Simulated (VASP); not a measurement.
# YTl (P4mm) in VASP: notebook

YTl is run at these levels: PBEsol; tasks: single point.

Everything below comes from runs of VASP 6.6.1. Logs are shortened: lines on timing, memory, paths and dates and some standing lists are left out, and cuts for length are marked.

## (1) The cell of the first run

It takes space group P4mm (No. 99, tetragonal). Conventional cell: a = 3.751 Å, b = 3.751 Å, c = 3.751 Å, α = 90.00°, β = 90.00°, γ = 90.00°. Within 4.2 Å of Y (site symmetry 4mm) lie 8 Tl at 3.21 to 3.28 Å and 6 Y at 3.75 Å. Tl (site symmetry 4mm) has 8 Y at 3.21 to 3.28 Å and 6 Tl at 3.75 Å within 4.2 Å.

## (2) Single point, PBEsol

Contents of INCAR:

```
ALGO = Fast ; EDIFF = 1E-7
ENCUT = 520 ; GGA = PS
ISIF = 2 ; ISMEAR = 0
LASPH = T ; LCHARG = F
LREAL = F ; LWAVE = F
NBANDS = 19 ; NELM = 80
PREC = Accurate ; SIGMA = 0.15
```

Contents of KPOINTS:

```
k-points
0
Gamma
  12 12 12
```

Contents of POSCAR:

```
YTl
1.0
    3.7510000000      0.0000000000      0.0000000000
    0.0000000000      3.7510000000      0.0000000000
    0.0000000000      0.0000000000      3.7510000000
Y Tl
1 1
Direct
    0.5000000000      0.5000000000      0.5000000000
   -0.0166622234      0.0000000000      0.0000000000
```

Potentials or basis: VASP PAW PBE potentials, release 64 (Y_sv, Tl_d).

Started as:

```sh
cat potpaw_PBE.64/Y_sv/POTCAR potpaw_PBE.64/Tl_d/POTCAR > POTCAR
mpirun -np 1 vasp_std > vasp.out
```

OUTCAR:

```text
EDIFF = 1E-7
   ENCUT = 520
   GGA = PS
   ISIF = 2
   ISMEAR = 0
   LASPH = T
   LREAL = F
   NELM = 80
   PREC = Accurate

 ion  position               nearest neighbor table
   1  0.500  0.500  0.500-   2 3.21   2 3.21   2 3.21   2 3.21   2 3.28   2 3.28   2 3.28   2 3.28

   2  0.983  0.000  0.000-   1 3.21   1 3.21   1 3.21   1 3.21   1 3.28   1 3.28   1 3.28   1 3.28

  LATTYP: Found a simple cubic cell.
 ALAT       =     3.7510000000

  Lattice vectors:

 A1 = (   3.7510000000,   0.0000000000,   0.0000000000)
 A2 = (   0.0000000000,   3.7510000000,   0.0000000000)
 A3 = (   0.0000000000,   0.0000000000,   3.7510000000)

Analysis of symmetry for initial positions (statically):
=====================================================================
 Subroutine PRICEL returns:
 Original cell was already a primitive cell.

 Routine SETGRP: Setting up the symmetry group for a
 simple cubic supercell.

 Subroutine GETGRP returns: Found  8 space group operations
 (whereof  8 operations were pure point group operations)
 out of a pool of 48 trial point group operations.

The static configuration has the point symmetry C_4v.

Analysis of symmetry for dynamics (positions and initial velocities):
=====================================================================
 Subroutine PRICEL returns:
 Original cell was already a primitive cell.

 Routine SETGRP: Setting up the symmetry group for a
 simple cubic supercell.

 Subroutine GETGRP returns: Found  8 space group operations
 (whereof  8 operations were pure point group operations)
 out of a pool of 48 trial point group operations.

The dynamic configuration has the point symmetry C_4v.

 Subroutine INISYM returns: Found  8 space group operations
 (whereof  8 operations are pure point group operations),
 and found     1 'primitive' translations

----------------------------------------------------------------------------------------

                                     Primitive cell

  volume of cell :      52.7766

  direct lattice vectors                    reciprocal lattice vectors
     3.751000000  0.000000000  0.000000000     0.266595575  0.000000000  0.000000000
     0.000000000  3.751000000  0.000000000     0.000000000  0.266595575  0.000000000
     0.000000000  0.000000000  3.751000000     0.000000000  0.000000000  0.266595575

  length of vectors
[... 80 lines left out ...]
   ENCUT  =  520.0 eV  38.22 Ry    6.18 a.u.   6.97  6.97  6.97*2*pi/ulx,y,z
   NELM   =     80;   NELMIN=  2; NELMDL= -5     # of ELM steps
   EDIFF  = 0.1E-06   stopping-criterion for ELM
   LREAL  =      F    real-space projection
   EDIFFG = 0.1E-05   stopping-criterion for IOM
   NSW    =      0    number of steps for IOM
   IBRION =     -1    ionic relax: 0-MD 1-quasi-New 2-CG
   NFREE  =      0    steps in history (QN), initial steepest desc. (CG)
   ISIF   =      2    stress and relaxation
   ISYM   =      2    0-nonsym 1-usesym 2-fastsym
   POTIM  = 0.5000    time-step for ionic-motion
   TEBEG  =    0.0;   TEEND  =   0.0 temperature during run
   PSTRESS=    0.0 pullay stress
   NELECT =      24.0000    total number of electrons
   NUPDOWN=      -1.0000    fix difference up-down
   EMIN   =  10.00;   EMAX   =-10.00  energy-range for DOS
   EFERMI =   0.00;   METHOD = LEGACY
   ISMEAR =     0;   SIGMA  =   0.15  broadening in eV -4-tet -1-fermi 0-gaus
   EFERMI_NEDOS =   21; number of points for ismear=-14 and -15
   IALGO  =     68    algorithm
   IMIX   =      4    mixing-type and parameters
     AMIX     =   0.40;   BMIX     =  1.00
     AMIX_MAG =   1.60;   BMIX_MAG =  1.00
  volume/ion in A,a.u.               =      26.39       178.08
  Fermi-wavevector in a.u.,A,eV,Ry     =   1.258920  2.379014 21.563600  1.584880
  Thomas-Fermi vector in A             =   2.392506
   LORBIT       =      0    0 simple, 1 ext, 2 COOP (PROOUT), +10 PAW based schemes
   GGA     = PS    functional components
   LHFCALC =     F    Hartree Fock is set to
   AEXX    =    0.0000 exact exchange contribution
   IVDW    =     0    specifies the selected vdW correction
   LEPSILON=     F    determine dielectric tensor
   LRPA    =     F    only Hartree local field effects (RPA)
 non-spin polarized calculation
 RMM-DIIS sequential band-by-band and
 Gauss-broadening in eV      SIGMA  =   0.15
  energy-cutoff  :      520.00
  volume of cell :       52.78
 maximum number of plane-waves:      1452
 NGX is ok and might be reduce to    28
   NGX = 13   NGY = 13   NGZ = 13

 number of electron      24.0000011 magnetization

 Free energy of the ion-electron system (eV)
  ---------------------------------------------------
  ext. energy  EPLUGINS =         0.00000000
  ---------------------------------------------------
  free energy    TOTEN  =       -10.37553691 eV

  energy without entropy =      -10.35864261  energy(sigma->0) =      -10.36708976

 E-fermi :   5.9636     XC(G=0): -10.6223

 val. band max:        5.9577993354   @ k =   0.4167   0.0000   0.0000
 cond. band min:       5.9675186827   @ k =   0.5000   0.0000   0.0000
 fundamental gap:      0.0097193473
 Fermi energy:         5.9636451654

 k-point     1 :       0.0000    0.0000    0.0000
  band No.  band energies     occupation
      1     -36.9958      2.00000
      2     -16.9329      2.00000
      3     -16.9329      2.00000
      4     -16.9328      2.00000
      5      -5.7129      2.00000
      6      -5.7118      2.00000
[... 505 lines left out ...]
      6      -5.5209      2.00000
[... 11 lines left out ...]
     18      13.0907      0.00000
     19      14.0655      0.00000

 [... further k-points ...]

------------------------ aborting loop because EDIFF is reached ----------------------------------------

  FORCE on cell =-STRESS in cart. coord.  units (eV):
  Direction    XX          YY          ZZ          XY          YZ          ZX
  --------------------------------------------------------------------------------------
  -------------------------------------------------------------------------------------
  Total       -0.2536554     -0.2397392     -0.2397392      0.0000000     -0.0000000      0.0000000
  in kB       -7.7004053     -7.2779382     -7.2779382      0.0000000     -0.0000000      0.0000000
  external PRESSURE =      -7.4187605 kB  Pullay stress =       0.0000000 kB

 VOLUME and BASIS-vectors are now :
 -----------------------------------------------------------------------------
  energy-cutoff  :      520.00
  volume of cell :       52.78
      direct lattice vectors                 reciprocal lattice vectors
     3.751000000  0.000000000  0.000000000     0.266595575  0.000000000  0.000000000
     0.000000000  3.751000000  0.000000000     0.000000000  0.266595575  0.000000000
     0.000000000  0.000000000  3.751000000     0.000000000  0.000000000  0.266595575

 POSITION                                       TOTAL-FORCE (eV/Angst)
 -----------------------------------------------------------------------------------
      1.87550      1.87550      1.87550        -0.141348     -0.000000      0.000000
      3.68850      0.00000      0.00000         0.141348      0.000000     -0.000000
 -----------------------------------------------------------------------------------
    total drift:                               -0.000179      0.000000      0.000001

  FREE ENERGIE OF THE ION-ELECTRON SYSTEM (eV)
  ---------------------------------------------------
  free  energy   TOTEN  =       -10.3755369085 eV

  energy  without entropy=      -10.3586426060  energy(sigma->0) =      -10.36708976
```

OSZICAR:

```text
N       E                     dE             d eps       ncg     rms          rms(c)
DAV:   1     0.107422056527E+03    0.10742E+03   -0.12618E+04  7592   0.120E+03
DAV:   2    -0.563102722135E+01   -0.11305E+03   -0.11109E+03  8419   0.277E+02
DAV:   3    -0.107925622857E+02   -0.51615E+01   -0.51013E+01 12481   0.398E+01
[... 11 lines left out ...]
RMM:  15    -0.103755357673E+02    0.28553E-05   -0.29324E-05  9721   0.309E-02    0.568E-03
RMM:  16    -0.103755364198E+02   -0.65249E-06   -0.43500E-06  9810   0.102E-02    0.298E-03
RMM:  17    -0.103755366710E+02   -0.25121E-06   -0.17580E-06  8869   0.555E-03    0.153E-03
RMM:  18    -0.103755369041E+02   -0.23308E-06   -0.71550E-07  7261   0.340E-03    0.157E-03
RMM:  19    -0.103755369085E+02   -0.43628E-08   -0.31984E-07  5440   0.154E-03
   1 F= -.10375537E+02 E0= -.10367090E+02  d E =-.168943E-01
```

Wall time 3.9 min (1 thread of Oxide Virtual Turin-like, shared host); peak memory 0.31 GiB.

Results:

* Free energy: -10.3755 eV
* Pressure: -0.7 GPa
* Largest force: 0.141 eV/Å
* Band gap on the k mesh: zero (band 12 reaches 6.12 eV, above the bottom of band 13 at 3.46 eV)

Forces on the atoms (eV/Å):
```
Y   -0.141  0.000  0.000
Tl   0.141  0.000  0.000
```

Caveat: the cell differs from its parent crystal (all Tl atoms moved +0.062 Å, as atom 2 towards its neighbour atom 2 (Tl) at 3.751 Å); the PAW data sets were made with another functional, which shifts forces and pressure a little; spin-orbit coupling is left out, which moves the levels of the heavy elements.

## (3) Single point, PBEsol

Contents of INCAR:

```
SYSTEM = YTl
PREC     = Accurate       ! precision mode
ENCUT    = 520            ! plane-wave cutoff, eV
EDIFF    = 1E-6           ! SCF threshold, eV
ISMEAR   = 0              ! smearing method
SIGMA    = 0.15           ! smearing width, eV
LREAL    = .FALSE.        ! projectors in reciprocal space
LASPH    = .TRUE.         ! aspherical terms in the spheres
NELM     = 80             ! most SCF steps
ALGO     = Fast           ! electronic algorithm
ISIF     = 2              ! what is computed and relaxed
LWAVE    = .FALSE.        ! write WAVECAR
LCHARG   = .FALSE.        ! write CHGCAR
GGA      = PS             ! functional
NBANDS   = 19             ! bands
```

Contents of KPOINTS:

```
Automatic mesh
0
G
  12 12 12
  0 0 0
```

Changes to POSCAR since step 2:

```diff
@@ -9,2 +9,2 @@
     0.5000000000      0.5000000000      0.5000000000
-   -0.0166622234      0.0000000000      0.0000000000
+   -0.0099973340      0.0000000000      0.0000000000
```

Potentials or basis: VASP PAW PBE potentials, release 64 (Y_sv, Tl_d).

Started as:

```sh
cat potpaw_PBE.64/Y_sv/POTCAR potpaw_PBE.64/Tl_d/POTCAR > POTCAR
mpirun -np 1 vasp_std > vasp.out
```

OUTCAR:

```text
SYSTEM = YTl
   PREC = Accurate
   ENCUT = 520
   EDIFF = 1E-6
   ISMEAR = 0
   LREAL = .FALSE.
   LASPH = .TRUE.
   NELM = 80
   ISIF = 2
   GGA = PS

 ion  position               nearest neighbor table
   1  0.500  0.500  0.500-   2 3.23   2 3.23   2 3.23   2 3.23   2 3.27   2 3.27   2 3.27   2 3.27

   2  0.990  0.000  0.000-   1 3.23   1 3.23   1 3.23   1 3.23   1 3.27   1 3.27   1 3.27   1 3.27

  LATTYP: Found a simple cubic cell.
 ALAT       =     3.7510000000

  Lattice vectors:

 A1 = (   3.7510000000,   0.0000000000,   0.0000000000)
[... 717 lines left out ...]

  FORCE on cell =-STRESS in cart. coord.  units (eV):
  Direction    XX          YY          ZZ          XY          YZ          ZX
  --------------------------------------------------------------------------------------
  -------------------------------------------------------------------------------------
  Total       -0.2513476     -0.2468356     -0.2468356      0.0000000     -0.0000000      0.0000000
  in kB       -7.6303452     -7.4933689     -7.4933689      0.0000000     -0.0000000      0.0000000
  external PRESSURE =      -7.5390277 kB  Pullay stress =       0.0000000 kB

 VOLUME and BASIS-vectors are now :
 -----------------------------------------------------------------------------
  energy-cutoff  :      520.00
  volume of cell :       52.78
      direct lattice vectors                 reciprocal lattice vectors
     3.751000000  0.000000000  0.000000000     0.266595575  0.000000000  0.000000000
     0.000000000  3.751000000  0.000000000     0.000000000  0.266595575  0.000000000
     0.000000000  0.000000000  3.751000000     0.000000000  0.000000000  0.266595575

 POSITION                                       TOTAL-FORCE (eV/Angst)
 -----------------------------------------------------------------------------------
      1.87550      1.87550      1.87550        -0.084493      0.000000     -0.000000
      3.71350      0.00000      0.00000         0.084493      0.000000      0.000000
 -----------------------------------------------------------------------------------
    total drift:                                0.000018      0.000000      0.000001

  FREE ENERGIE OF THE ION-ELECTRON SYSTEM (eV)
  ---------------------------------------------------
  free  energy   TOTEN  =       -10.3783538227 eV

  energy  without entropy=      -10.3613439468  energy(sigma->0) =      -10.36984888
```

stdout:

```text
POSCAR found type information on POSCAR Y Tl
 POSCAR found :  2 types and       2 ions
 scaLAPACK will be used
 -----------------------------------------------------------------------------
|                                                                             |
|                                                                             |
|     You enforced a specific xc type in the INCAR file but a different       |
|     I HOPE YOU KNOW WHAT YOU ARE DOING!                                     |
|                                                                             |
 -----------------------------------------------------------------------------

 LDA part: xc-table for (Slater+PW92), standard interpolation
 POSCAR, INCAR and KPOINTS ok, starting setup
 FFT: planning ... GRIDC
 FFT: planning ... GRID_SOFT
 FFT: planning ... GRID
 WAVECAR not read
 entering main loop
WARNING in EDDRMM: call to ZHEGV failed, returncode =   8  4     13
WARNING in EDDRMM: call to ZHEGV failed, returncode =   6  3     14
```

It took 3.9 min on 1 thread of Oxide Virtual Turin-like, shared host; peak memory 0.3 GiB.

What came out:

| Property | Result |
| --- | --- |
| Free energy | -10.3784 eV |
| Pressure | -0.8 GPa |
| Largest force | 0.084 eV/Å |
| Band gap on the k mesh | zero (band 12 reaches 6.11 eV, above the bottom of band 13 at 3.45 eV) |

Forces in eV/Å, atoms in the order of the input:
```
Y   -0.084  0.000  0.000
Tl   0.084  0.000  0.000
```

Caveat: the cell differs from its parent crystal (all Tl atoms moved +0.037 Å, as atom 2 towards its neighbour atom 2 (Tl) at 3.751 Å); the PAW data sets were made with another functional, which shifts forces and pressure a little; spin-orbit coupling is left out, which moves the levels of the heavy elements.

## (4) Single point, PBEsol

Contents of INCAR:

```
ALGO = Fast
EDIFF = 1E-7
ENCUT = 520
GGA = PS
ISIF = 2
ISMEAR = 0
LASPH = T
LCHARG = F
LREAL = F
LWAVE = F
NBANDS = 19
NELM = 100
PREC = Accurate
SIGMA = 0.15
```

Contents of KPOINTS:

```
k-points
0
Gamma
  12 12 12
```

Changes to POSCAR since step 3:

```diff
@@ -9,2 +9,2 @@
     0.5000000000      0.5000000000      0.5000000000
-   -0.0099973340      0.0000000000      0.0000000000
+   -0.0033324447      0.0000000000      0.0000000000
```

Potentials or basis: VASP PAW PBE potentials, release 64 (Y_sv, Tl_d).

Started as:

```sh
cat potpaw_PBE.64/Y_sv/POTCAR potpaw_PBE.64/Tl_d/POTCAR > POTCAR
mpirun -np 1 vasp_std > vasp.out
```

OUTCAR:

```text
EDIFF = 1E-7
   ENCUT = 520
   GGA = PS
   ISIF = 2
   ISMEAR = 0
   LASPH = T
   LREAL = F
   NELM = 100
   PREC = Accurate

 ion  position               nearest neighbor table
   1  0.500  0.500  0.500-   2 3.24   2 3.24   2 3.24   2 3.24   2 3.26   2 3.26   2 3.26   2 3.26

   2  0.997  0.000  0.000-   1 3.24   1 3.24   1 3.24   1 3.24   1 3.26   1 3.26   1 3.26   1 3.26

  LATTYP: Found a simple cubic cell.
 ALAT       =     3.7510000000

  Lattice vectors:

 A1 = (   3.7510000000,   0.0000000000,   0.0000000000)
 A2 = (   0.0000000000,   3.7510000000,   0.0000000000)
 A3 = (   0.0000000000,   0.0000000000,   3.7510000000)

Analysis of symmetry for initial positions (statically):
=====================================================================
 Subroutine PRICEL returns:
 Original cell was already a primitive cell.

 Routine SETGRP: Setting up the symmetry group for a
 simple cubic supercell.

 Subroutine GETGRP returns: Found  8 space group operations
 (whereof  8 operations were pure point group operations)
 out of a pool of 48 trial point group operations.

[... 160 lines left out ...]
  free energy    TOTEN  =       -10.37976629 eV

  energy without entropy =      -10.36269789  energy(sigma->0) =      -10.37123209

 E-fermi :   5.9639     XC(G=0): -10.6228

 val. band max:        5.9570482314   @ k =   0.4167   0.0000   0.0000
 cond. band min:       5.9667210251   @ k =   0.5000   0.0000   0.0000
 fundamental gap:      0.0096727937
 Fermi energy:         5.9638792465

 k-point     1 :       0.0000    0.0000    0.0000
  band No.  band energies     occupation
      1     -36.9970      2.00000
      2     -16.9336      2.00000
      3     -16.9336      2.00000
      4     -16.9336      2.00000
      5      -5.7094      2.00000
      6      -5.7093      2.00000
[... 505 lines left out ...]
      6      -5.5180      2.00000
[... 11 lines left out ...]
     18      13.0853      0.00000
     19      14.0785      0.00000

 [... further k-points ...]

------------------------ aborting loop because EDIFF is reached ----------------------------------------

  FORCE on cell =-STRESS in cart. coord.  units (eV):
  Direction    XX          YY          ZZ          XY          YZ          ZX
  --------------------------------------------------------------------------------------
  -------------------------------------------------------------------------------------
  Total       -0.2601403     -0.2597041     -0.2597041      0.0000000      0.0000000      0.0000000
  in kB       -7.8972703     -7.8840290     -7.8840290      0.0000000      0.0000000      0.0000000
  external PRESSURE =      -7.8884428 kB  Pullay stress =       0.0000000 kB

 VOLUME and BASIS-vectors are now :
 -----------------------------------------------------------------------------
  energy-cutoff  :      520.00
  volume of cell :       52.78
      direct lattice vectors                 reciprocal lattice vectors
     3.751000000  0.000000000  0.000000000     0.266595575  0.000000000  0.000000000
     0.000000000  3.751000000  0.000000000     0.000000000  0.266595575  0.000000000
     0.000000000  0.000000000  3.751000000     0.000000000  0.000000000  0.266595575

 POSITION                                       TOTAL-FORCE (eV/Angst)
 -----------------------------------------------------------------------------------
      1.87550      1.87550      1.87550        -0.028297      0.000000     -0.000000
      3.73850      0.00000      0.00000         0.028297     -0.000000      0.000000
 -----------------------------------------------------------------------------------
    total drift:                                0.000329      0.000000     -0.000002

  FREE ENERGIE OF THE ION-ELECTRON SYSTEM (eV)
  ---------------------------------------------------
  free  energy   TOTEN  =       -10.3797662912 eV

  energy  without entropy=      -10.3626978921  energy(sigma->0) =      -10.37123209
```

It took 3.6 min on 1 thread of Oxide Virtual Turin-like, shared host; peak memory 0.31 GiB.

What came out:

```yaml
Free_energy: -10.3798 eV
Pressure: -0.8 GPa
Largest_force: 0.028 eV/Å
Band_gap_on_the_k_mesh: zero (band 12 reaches 6.11 eV, above the bottom of band 13 at 3.44 eV)
```

Forces in eV/Å, atoms in the order of the input:
```
Y   -0.028  0.000  0.000
Tl   0.028  0.000  0.000
```

Caveat: the cell differs from its parent crystal (all Tl atoms moved +0.013 Å, as atom 2 towards its neighbour atom 2 (Tl) at 3.751 Å); the PAW data sets were made with another functional, which shifts forces and pressure a little; spin-orbit coupling is left out, which moves the levels of the heavy elements.
